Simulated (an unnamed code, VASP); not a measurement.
# GaAs in two plane-wave programs

One calculation is typed for both programs; each brings its own data sets. How far apart do they land? The cell is taken from a series of runs on this material, whose earlier steps may have relaxed, scaled, displaced or heated it; both programs get it as it stands.

Main program and level: unnamed code; plane waves, with VASP 6.6.1 beside it; PBE.

### 1. Starting point

It takes space group Imm2 (No. 44, orthorhombic). The conventional cell has a = 4.022 Å, b = 4.064 Å, c = 5.770 Å, α = 90.00°, β = 90.00°, γ = 90.00°. Nearest to Ga lie 4 As at 2.48 to 2.49 Å. Nearest to As lie 4 Ga at 2.48 to 2.49 Å. Farther neighbours are not listed.

As a file:

```xyz
2
Lattice="-0.0146 2.8589 2.8849 2.8589 -0.0146 2.8849 2.8442 2.8442 0.0000" Properties=species:S:1:pos:R:3 pbc="T T T"
Ga    2.8442    2.8442    0.0037
As    4.2663    4.2663    4.3235
```

### 2. VASP: zone-centre phonons, PBE

Second derivatives magnify differences that forces hide, and they need a tight electronic threshold.

Lines of VASP's logs that name or quote its potential files are left out.

Contents of INCAR:

```
SYSTEM = GaAs
PREC = Accurate
ENCUT = 500
EDIFF = 1E-08
NELM = 120
ISMEAR = 0
SIGMA = 0.02
LREAL = .FALSE.
ALGO = Normal
GGA = PE
NBANDS = 15
LORBIT = 11
LWAVE = .FALSE.
LCHARG = .FALSE.
ISIF = 2
IBRION = 8
LASPH = .TRUE.
GGA_COMPAT = .FALSE.
EFERMI = MIDGAP
KPAR = 2
```

Contents of POSCAR:

```
GaAs
1.0
   -0.0146327646      2.8588504732      2.8848542369
    2.8588504732     -0.0146327646      2.8848542369
    2.8442177086      2.8442177086      0.0000000000
Ga As
1 1
Direct
    0.0006482429      0.0006482429      0.9993517571
    0.7493517571      0.7493517571      0.7506482429
```

Contents of KPOINTS:

```
Automatic mesh
0
Gamma
12 12 12
0 0 0
```

Potentials, in the order of the species: Ga_d and As (PBE family, release 64).

On the command line:

```sh
mpirun -np 2 vasp_std
```

Numbers of over 12 decimals in the logs are rounded to 6 here.

Output:

```text
[banner, memory and clock lines left out]
running    2 mpi-ranks, on    1 nodes
 distrk:  each k-point on    1 cores,    2 groups
 distr:  one band on    1 cores,    1 groups

 POSCAR found type information on POSCAR GaAs
 POSCAR found :  2 types and       2 ions
 LDA part: xc-table for (Slater+PW92), standard interpolation
 POSCAR, INCAR and KPOINTS ok, starting setup
 FFT: planning ... GRIDC
 FFT: planning ... GRID_SOFT
 FFT: planning ... GRID
 WAVECAR not read
 entering main loop
       N       E                     dE             d eps       ncg     rms          rms(c)
DAV:   1     0.824697314453E+02    0.82470E+02   -0.88515E+03  8557   0.159E+03
DAV:   2    -0.187098542332E+01   -0.84341E+02   -0.80676E+02  9457   0.314E+02
DAV:   3    -0.832086044596E+01   -0.64499E+01   -0.64270E+01 10297   0.691E+01
DAV:   4    -0.842364475846E+01   -0.10278E+00   -0.10277E+00 10156   0.975E+00
DAV:   5    -0.842516379367E+01   -0.15190E-02   -0.15190E-02 10823   0.106E+00    0.277E+00
DAV:   6    -0.829010050205E+01    0.13506E+00   -0.22288E-01 12893   0.805E+00    0.166E+00
DAV:   7    -0.827295453602E+01    0.17146E-01   -0.59849E-02 10800   0.178E+00    0.556E-01
DAV:   8    -0.827381830958E+01   -0.86377E-03   -0.98389E-03 10381   0.118E+00    0.948E-02
DAV:   9    -0.827421890872E+01   -0.40060E-03   -0.96220E-04 10283   0.395E-01    0.532E-02
DAV:  10    -0.827428336064E+01   -0.64452E-04   -0.68955E-05 11131   0.810E-02    0.288E-02
DAV:  11    -0.827433667340E+01   -0.53313E-04   -0.78196E-05  9639   0.669E-02    0.365E-03
DAV:  12    -0.827433704823E+01   -0.37483E-06   -0.12582E-06 10710   0.152E-02    0.149E-03
DAV:  13    -0.827433744437E+01   -0.39614E-06   -0.52948E-07 10164   0.532E-03    0.603E-04
DAV:  14    -0.827433743848E+01    0.58931E-08   -0.10123E-08  8584   0.115E-03
   1 F= -.82743374E+01 E0= -.82743374E+01  d E =-.135974E-10
 Linear response reoptimize wavefunctions to high precision
DAV:   1    -0.827433747077E+01   -0.32288E-07   -0.37702E-09 10024   0.555E-04
DAV:   2    -0.827433747077E+01   -0.18190E-11   -0.10586E-10  7021   0.788E-05
 Linear response DOF=           4
 Linear response progress:
  Degree of freedom:   1/  4
       N       E                     dE             d eps       ncg     rms          rms(c)
RMM:   1    -0.164374762641E+00   -0.16437E+00    0.73125E-02 33034   0.797E+00
RMM:   2    -0.163219112452E+00    0.11557E-02   -0.25105E-02 50452   0.134E+00    0.415E-02
RMM:   3    -0.163427629417E+00   -0.20852E-03   -0.35284E-03 52556   0.406E-01    0.263E-02
RMM:   4    -0.163249375388E+00    0.17825E-03   -0.17408E-03 55676   0.183E-01    0.902E-03
RMM:   5    -0.163229458359E+00    0.19917E-04   -0.59063E-05 54984   0.462E-02    0.410E-03
RMM:   6    -0.163241304583E+00   -0.11846E-04   -0.87562E-06 52692   0.183E-02    0.565E-04
RMM:   7    -0.163239524036E+00    0.17805E-05   -0.28928E-06 54600   0.760E-03    0.330E-04
RMM:   8    -0.163243285321E+00   -0.37613E-05   -0.99630E-07 52213   0.328E-03    0.793E-05
RMM:   9    -0.163243800461E+00   -0.51514E-06   -0.51462E-07 54662   0.142E-03    0.337E-05
RMM:  10    -0.163244137174E+00   -0.33671E-06   -0.30893E-07 54636   0.671E-04    0.183E-05
RMM:  11    -0.163244320874E+00   -0.18370E-06   -0.17664E-07 50769   0.314E-04    0.818E-06
RMM:  12    -0.163244290198E+00    0.30675E-07   -0.67569E-08 54789   0.154E-04    0.325E-06
RMM:  13    -0.163244346925E+00   -0.56726E-07   -0.38930E-08 54710   0.786E-05    0.937E-07
RMM:  14    -0.163244350256E+00   -0.33315E-08   -0.20719E-08 53726   0.428E-05    0.868E-07
 first order change of Fermi-energy  -0.14591E-04
 force on displaced ion       1 direction 1 :  -8.565  -0.101   0.000
 Linear response progress:
  Degree of freedom:   2/  4
       N       E                     dE             d eps       ncg     rms          rms(c)
RMM:   1    -0.164491230606E+00   -0.16449E+00    0.67297E-02 10639   0.792E+00
RMM:   2    -0.163276163654E+00    0.12151E-02   -0.24634E-02 16026   0.132E+00    0.414E-02
RMM:   3    -0.163467955128E+00   -0.19179E-03   -0.33522E-03 16780   0.401E-01    0.265E-02
RMM:   4    -0.163281456478E+00    0.18650E-03   -0.13658E-03 17689   0.175E-01    0.907E-03
RMM:   5    -0.163286581187E+00   -0.51247E-05   -0.51263E-05 17511   0.446E-02    0.380E-03
RMM:   6    -0.163296661230E+00   -0.10080E-04   -0.73706E-06 16845   0.176E-02    0.538E-04
RMM:   7    -0.163296795804E+00   -0.13457E-06   -0.25511E-06 17300   0.736E-03    0.302E-04
RMM:   8    -0.163299759351E+00   -0.29635E-05   -0.94739E-07 16783   0.318E-03    0.727E-05
RMM:   9    -0.163300389275E+00   -0.62992E-06   -0.16891E-07 17356   0.139E-03    0.292E-05
RMM:  10    -0.163300664315E+00   -0.27504E-06   -0.12136E-07 17393   0.649E-04    0.136E-05
RMM:  11    -0.163300864298E+00   -0.19998E-06   -0.80132E-08 16316   0.305E-04    0.738E-06
RMM:  12    -0.163300721006E+00    0.14329E-06   -0.29671E-08 17350   0.151E-04    0.536E-06
RMM:  13    -0.163300818095E+00   -0.97089E-07   -0.13661E-08 17188   0.759E-05    0.125E-06
RMM:  14    -0.163300810995E+00    0.70998E-08   -0.46784E-09 17455   0.412E-05    0.106E-06
 first order change of Fermi-energy   0.14268E+01
 force on displaced ion       1 direction 3 :   0.000   0.000  -8.587
 Linear response progress:
  Degree of freedom:   3/  4
       N       E                     dE             d eps       ncg     rms          rms(c)
RMM:   1    -0.442687973753E-01   -0.44269E-01    0.63405E-02 58760   0.143E+00
RMM:   2    -0.435082887719E-01    0.76051E-03   -0.37689E-03 46554   0.363E-01    0.782E-02
RMM:   3    -0.435161965831E-01   -0.79078E-05   -0.29829E-04 52896   0.116E-01    0.445E-02
RMM:   4    -0.437671058980E-01   -0.25091E-03   -0.51431E-05 52858   0.528E-02    0.429E-03
RMM:   5    -0.437792105259E-01   -0.12105E-04   -0.42770E-06 53562   0.146E-02    0.228E-03
RMM:   6    -0.437678812727E-01    0.11329E-04   -0.80514E-07 51025   0.532E-03    0.506E-04
RMM:   7    -0.437670368411E-01    0.84443E-06   -0.95477E-08 53603   0.190E-03    0.160E-04
RMM:   8    -0.437667831392E-01    0.25370E-06   -0.23545E-08 51701   0.789E-04    0.471E-05
RMM:   9    -0.437667144354E-01    0.68704E-07   -0.18907E-09 52520   0.300E-04    0.756E-06
RMM:  10    -0.437666436231E-01    0.70812E-07    0.13050E-10 52876   0.111E-04    0.422E-06
RMM:  11    -0.437666493629E-01   -0.57398E-08    0.72833E-10 51860   0.456E-05    0.146E-06
 first order change of Fermi-energy   0.13105E-03
 force on displaced ion       2 direction 1 :  -8.595  -0.106  -0.000
 Linear response progress:
  Degree of freedom:   4/  4
       N       E                     dE             d eps       ncg     rms          rms(c)
RMM:   1    -0.442681437568E-01   -0.44268E-01    0.64208E-02 18392   0.144E+00
RMM:   2    -0.435498031621E-01    0.71834E-03   -0.38245E-03 15012   0.361E-01    0.788E-02
RMM:   3    -0.435620436038E-01   -0.12240E-04   -0.29420E-04 16927   0.114E-01    0.449E-02
RMM:   4    -0.438195223079E-01   -0.25748E-03   -0.53520E-05 16940   0.528E-02    0.432E-03
RMM:   5    -0.438307321315E-01   -0.11210E-04   -0.46522E-06 17268   0.146E-02    0.230E-03
RMM:   6    -0.438186674672E-01    0.12065E-04   -0.75252E-07 16414   0.528E-03    0.520E-04
RMM:   7    -0.438180285664E-01    0.63890E-06   -0.90480E-08 17121   0.191E-03    0.166E-04
RMM:   8    -0.438177509272E-01    0.27764E-06   -0.17239E-08 16477   0.791E-04    0.470E-05
RMM:   9    -0.438176774667E-01    0.73461E-07   -0.29671E-09 16846   0.298E-04    0.128E-05
RMM:  10    -0.438176030302E-01    0.74436E-07   -0.60165E-10 16753   0.112E-04    0.396E-06
RMM:  11    -0.438176090950E-01   -0.60648E-08   -0.34422E-10 16815   0.469E-05    0.126E-06
 first order change of Fermi-energy  -0.14261E+01
 force on displaced ion       2 direction 3 :  -0.000  -0.000  -8.608
 Linear response finished
```

Hardware: 2 MPI ranks of Intel Xeon Platinum 8488C (Sapphire Rapids), shared host.

Parts of OUTCAR (step 2):

```text
ion  position               nearest neighbor table
   1  0.001  0.001  0.999-   2 2.48   2 2.48   2 2.49   2 2.49
   2  0.749  0.749  0.751-   1 2.48   1 2.48   1 2.49   1 2.49

  LATTYP: Found a body centered orthorhombic cell.
 ALAT       =     4.0223312578
 B/A-ratio  =     1.0102894828
 C/A-ratio  =     1.4344190232

 Subroutine GETGRP returns: Found  4 space group operations
 (whereof  4 operations were pure point group operations)

The static configuration has the point symmetry C_2v.

 Found    280 irreducible k-points:

   k-points           NKPTS =    280   k-points in BZ     NKDIM =    280   number of bands    NBANDS=     15

   dimension x,y,z NGX =    30 NGY =   30 NGZ =   30
   dimension x,y,z NGXF=    60 NGYF=   60 NGZF=   60

   ENCUT  =  500.0 eV  36.75 Ry    6.06 a.u.   7.41  7.41  7.33*2*pi/ulx,y,z

   NELECT =      18.0000    total number of electrons

 k-points in reciprocal lattice and weights: Automatic mesh
   0.00000000  0.00000000  0.00000000       0.001
   0.08333333  0.00000000  0.00000000       0.002
   0.16666667  0.00000000  0.00000000       0.002
   0.25000000  0.00000000  0.00000000       0.002
   0.33333333  0.00000000  0.00000000       0.002
   0.41666667  0.00000000  0.00000000       0.002
   0.50000000  0.00000000  0.00000000       0.001
   0.08333333  0.08333333  0.00000000       0.001
   0.16666667  0.08333333  0.00000000       0.002
[...]
0.25000000  0.25000000  0.50000000       0.001
  -0.25000000  0.25000000  0.50000000       0.001

 average (electrostatic) potential at core
       1 -66.7307       2 -50.6885

  Total        0.2016275      0.2016275      0.0434717      0.1581947      0.0000000      0.0000000
  in kB        6.8507013      6.8507013      1.4770395      5.3749847      0.0000000      0.0000000
  external PRESSURE =       5.0594807 kB  Pullay stress =       0.0000000 kB

  energy-cutoff  :      500.00
  volume of cell :       47.15
      direct lattice vectors                 reciprocal lattice vectors
    -0.014632765  2.858850473  2.884854237    -0.174004843  0.174004843  0.173318982
     2.858850473 -0.014632765  2.884854237     0.174004843 -0.174004843  0.173318982
     2.844217709  2.844217709  0.000000000     0.175795263  0.175795263 -0.173318982

 POSITION                                       TOTAL-FORCE (eV/Angst)
 -----------------------------------------------------------------------------------
      2.84422      2.84422      0.00374         0.000000      0.000000      0.001265
      4.26633      4.26633      4.32354         0.000000      0.000000     -0.001265
 -----------------------------------------------------------------------------------
    total drift:                               -0.000000     -0.000000      0.000118

 Eigenvectors and eigenvalues of the dynamical matrix
 ----------------------------------------------------

   1 f  =    7.665578 THz    48.164246 2PiTHz  255.696153 cm-1    31.702268 meV
             X         Y         Z           dx          dy          dz
      2.844218  2.844218  0.003740    -0.508408   -0.508408    0.000000
      4.266327  4.266327  4.323541     0.491448    0.491448   -0.000000

   2 f  =    7.627414 THz    47.924455 2PiTHz  254.423143 cm-1    31.544435 meV
             X         Y         Z           dx          dy          dz
      2.844218  2.844218  0.003740     0.000000    0.000000    0.719275
      4.266327  4.266327  4.323541    -0.000000   -0.000000   -0.694725

   3 f  =    7.573860 THz    47.587963 2PiTHz  252.636762 cm-1    31.322952 meV
             X         Y         Z           dx          dy          dz
      2.844218  2.844218  0.003740     0.508538   -0.508538   -0.000000
      4.266327  4.266327  4.323541    -0.491314    0.491314    0.000000

   4 f/i=    0.004690 THz     0.029466 2PiTHz    0.156428 cm-1     0.019395 meV
             X         Y         Z           dx          dy          dz
      2.844218  2.844218  0.003740    -0.000000    0.000000   -0.694725
      4.266327  4.266327  4.323541    -0.000000    0.000000   -0.719275

   5 f/i=    0.005689 THz     0.035743 2PiTHz    0.189751 cm-1     0.023526 meV
             X         Y         Z           dx          dy          dz
      2.844218  2.844218  0.003740     0.491314   -0.491314   -0.000000
      4.266327  4.266327  4.323541     0.508538   -0.508538   -0.000000

   6 f/i=    0.007782 THz     0.048898 2PiTHz    0.259593 cm-1     0.032185 meV
             X         Y         Z           dx          dy          dz
      2.844218  2.844218  0.003740     0.491448    0.491448    0.000000
      4.266327  4.266327  4.323541     0.508408    0.508408    0.000000

 ELASTIC MODULI CONTR FROM IONIC RELAXATION (kBar)
 Direction    XX          YY          ZZ          XY          YZ          ZX
 --------------------------------------------------------------------------------
 XX          -0.1261     -0.1261     -0.2099     -4.3492     -0.0000     -0.0000
 YY          -0.1261     -0.1261     -0.2099     -4.3492     -0.0000     -0.0000
 ZZ          -0.2099     -0.2099     -0.3492     -7.2370     -0.0000     -0.0000
 XY          -4.3492     -4.3492     -7.2370   -149.9722     -0.0000     -0.0000
 YZ          -0.0000     -0.0000     -0.0000     -0.0000   -154.4098    -10.1989
 ZX          -0.0000     -0.0000     -0.0000     -0.0000    -10.1989   -146.0562
 --------------------------------------------------------------------------------
```

(Part 1 of 2 ends here.)

[Lines on the potential files, build, host, timing and source positions are cut from VASP's logs without a mark.]

[Logs are printed without paths, hosts, clocks, repeated set-up lines and the standing remarks that a program may print on its own settings, such as how far it seeks lower states.]

[Hosts, paths, dates, database ids (printed as entryN), source tags and the programs' standing remarks are cut or masked in the printed files.]

[VASP runs that did not converge can be left out without a line of their own.]
